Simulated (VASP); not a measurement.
A run of VASP 6.6.1 is set up as follows.

Contents of INCAR:

```
SYSTEM = Ba4Mg4F15
PREC = Accurate ; ENCUT = 520
EDIFF = 1E-7 ; ISMEAR = 1
SIGMA = 0.15 ; LREAL = Auto
LASPH = .TRUE. ; NELM = 80
ALGO = Fast ; ISIF = 2
LWAVE = .FALSE. ; LCHARG = .TRUE.
GGA = PE ; LELF = .TRUE.
LVHAR = .TRUE. ; NBANDS = 94
```

Contents of KPOINTS:

```
Automatic mesh
0
G
  2 2 3
  0 0 0
```

File POSCAR:

```
Ba4Mg4F15
1.0
    8.1805860000     -0.0000002800      0.0000000000
    2.0451462500     -7.1900120700      0.0000000000
    0.0000000000      0.0000000000     -5.7716300000
Ba Mg F
4 4 15
Direct
    0.4315314064      0.2935018549      0.4799153792
    0.0785549195      0.6947907638      0.9652103479
    0.9308397735      0.2908609497      0.4839431842
    0.5668767601      0.7244532819      0.9675135100
    0.2058823371      0.1735151388     -0.0008959341
    0.2937518340      0.8200390848      0.4898046133
    0.7117912236      0.1657151322      0.0119612657
    0.7959098636      0.8200131960      0.4940048132
    0.1564807865      0.3861481635      0.2176269096
    0.3508504609      0.6097366540      0.7001103674
    0.1671070701      0.3553448768      0.7509078025
    0.3454095545      0.6434143445      0.2321799907
    0.2351962158      0.0305616920      0.2856699061
    0.2465883901      0.9613001847      0.7883727820
    0.4667043556      0.1385548257      0.0086424459
    0.0439331318      0.8205311660      0.4881101179
    0.8440036467      0.6061750274      0.7008027195
    0.6423604080      0.3798033708      0.8307746685
    0.8311153781      0.6587197241      0.2253042901
    0.7436378171      0.0539745675      0.3190930465
    0.7731892955      0.9606855616      0.7946715226
    0.9565695079      0.1719729703      0.0066878854
    0.5377676756      0.8533811612      0.5011040209
```

Potentials or basis: VASP PAW PBE potentials, release 64 (Ba_sv, Mg, F).

The run is started by

```sh
$ cat potpaw_PBE.64/Ba_sv/POTCAR potpaw_PBE.64/Mg/POTCAR potpaw_PBE.64/F/POTCAR > POTCAR
$ mpirun -np 1 vasp_std > vasp.out
```

Q: Estimate the largest force.

A: 0.902 eV/Å.

Q: Estimate the pressure.

A: 4.7 GPa.

Forces in eV/Å, atoms in the order of the input:
```
Ba   0.125  0.105 -0.025
Ba   0.027 -0.130 -0.008
Ba  -0.174  0.082 -0.022
Ba  -0.024  0.025 -0.014
Mg   0.003 -0.021 -0.028
Mg   0.010  0.015 -0.034
Mg  -0.010 -0.091 -0.082
Mg   0.009 -0.039 -0.034
F   -0.009  0.056 -0.015
F   -0.030 -0.069  0.049
F   -0.025  0.020 -0.128
F   -0.017 -0.027 -0.130
F   -0.004 -0.028 -0.074
F    0.026 -0.041 -0.024
F   -0.006 -0.041 -0.047
F   -0.014 -0.027 -0.012
F    0.018 -0.088  0.019
F    0.104  0.282  0.850
F    0.023 -0.013 -0.160
F   -0.007  0.068 -0.021
F   -0.032 -0.068 -0.041
F    0.005  0.007 -0.026
F    0.001  0.023  0.006
```

Caveat: the k mesh is coarse (spacing up to 0.44 Å⁻¹), so the values aren't converged; an odd number of electrons without spin polarisation forces a metal; a magnetic or distorted state may lie lower. The run has no spin-orbit coupling, so splittings on Ba are missing.

The PBE single point behind this (23 atoms in its input) took 4.8 min of wall time on one MPI rank of Intel Xeon 6975P-C (Granite Rapids). The host was shared with other jobs.
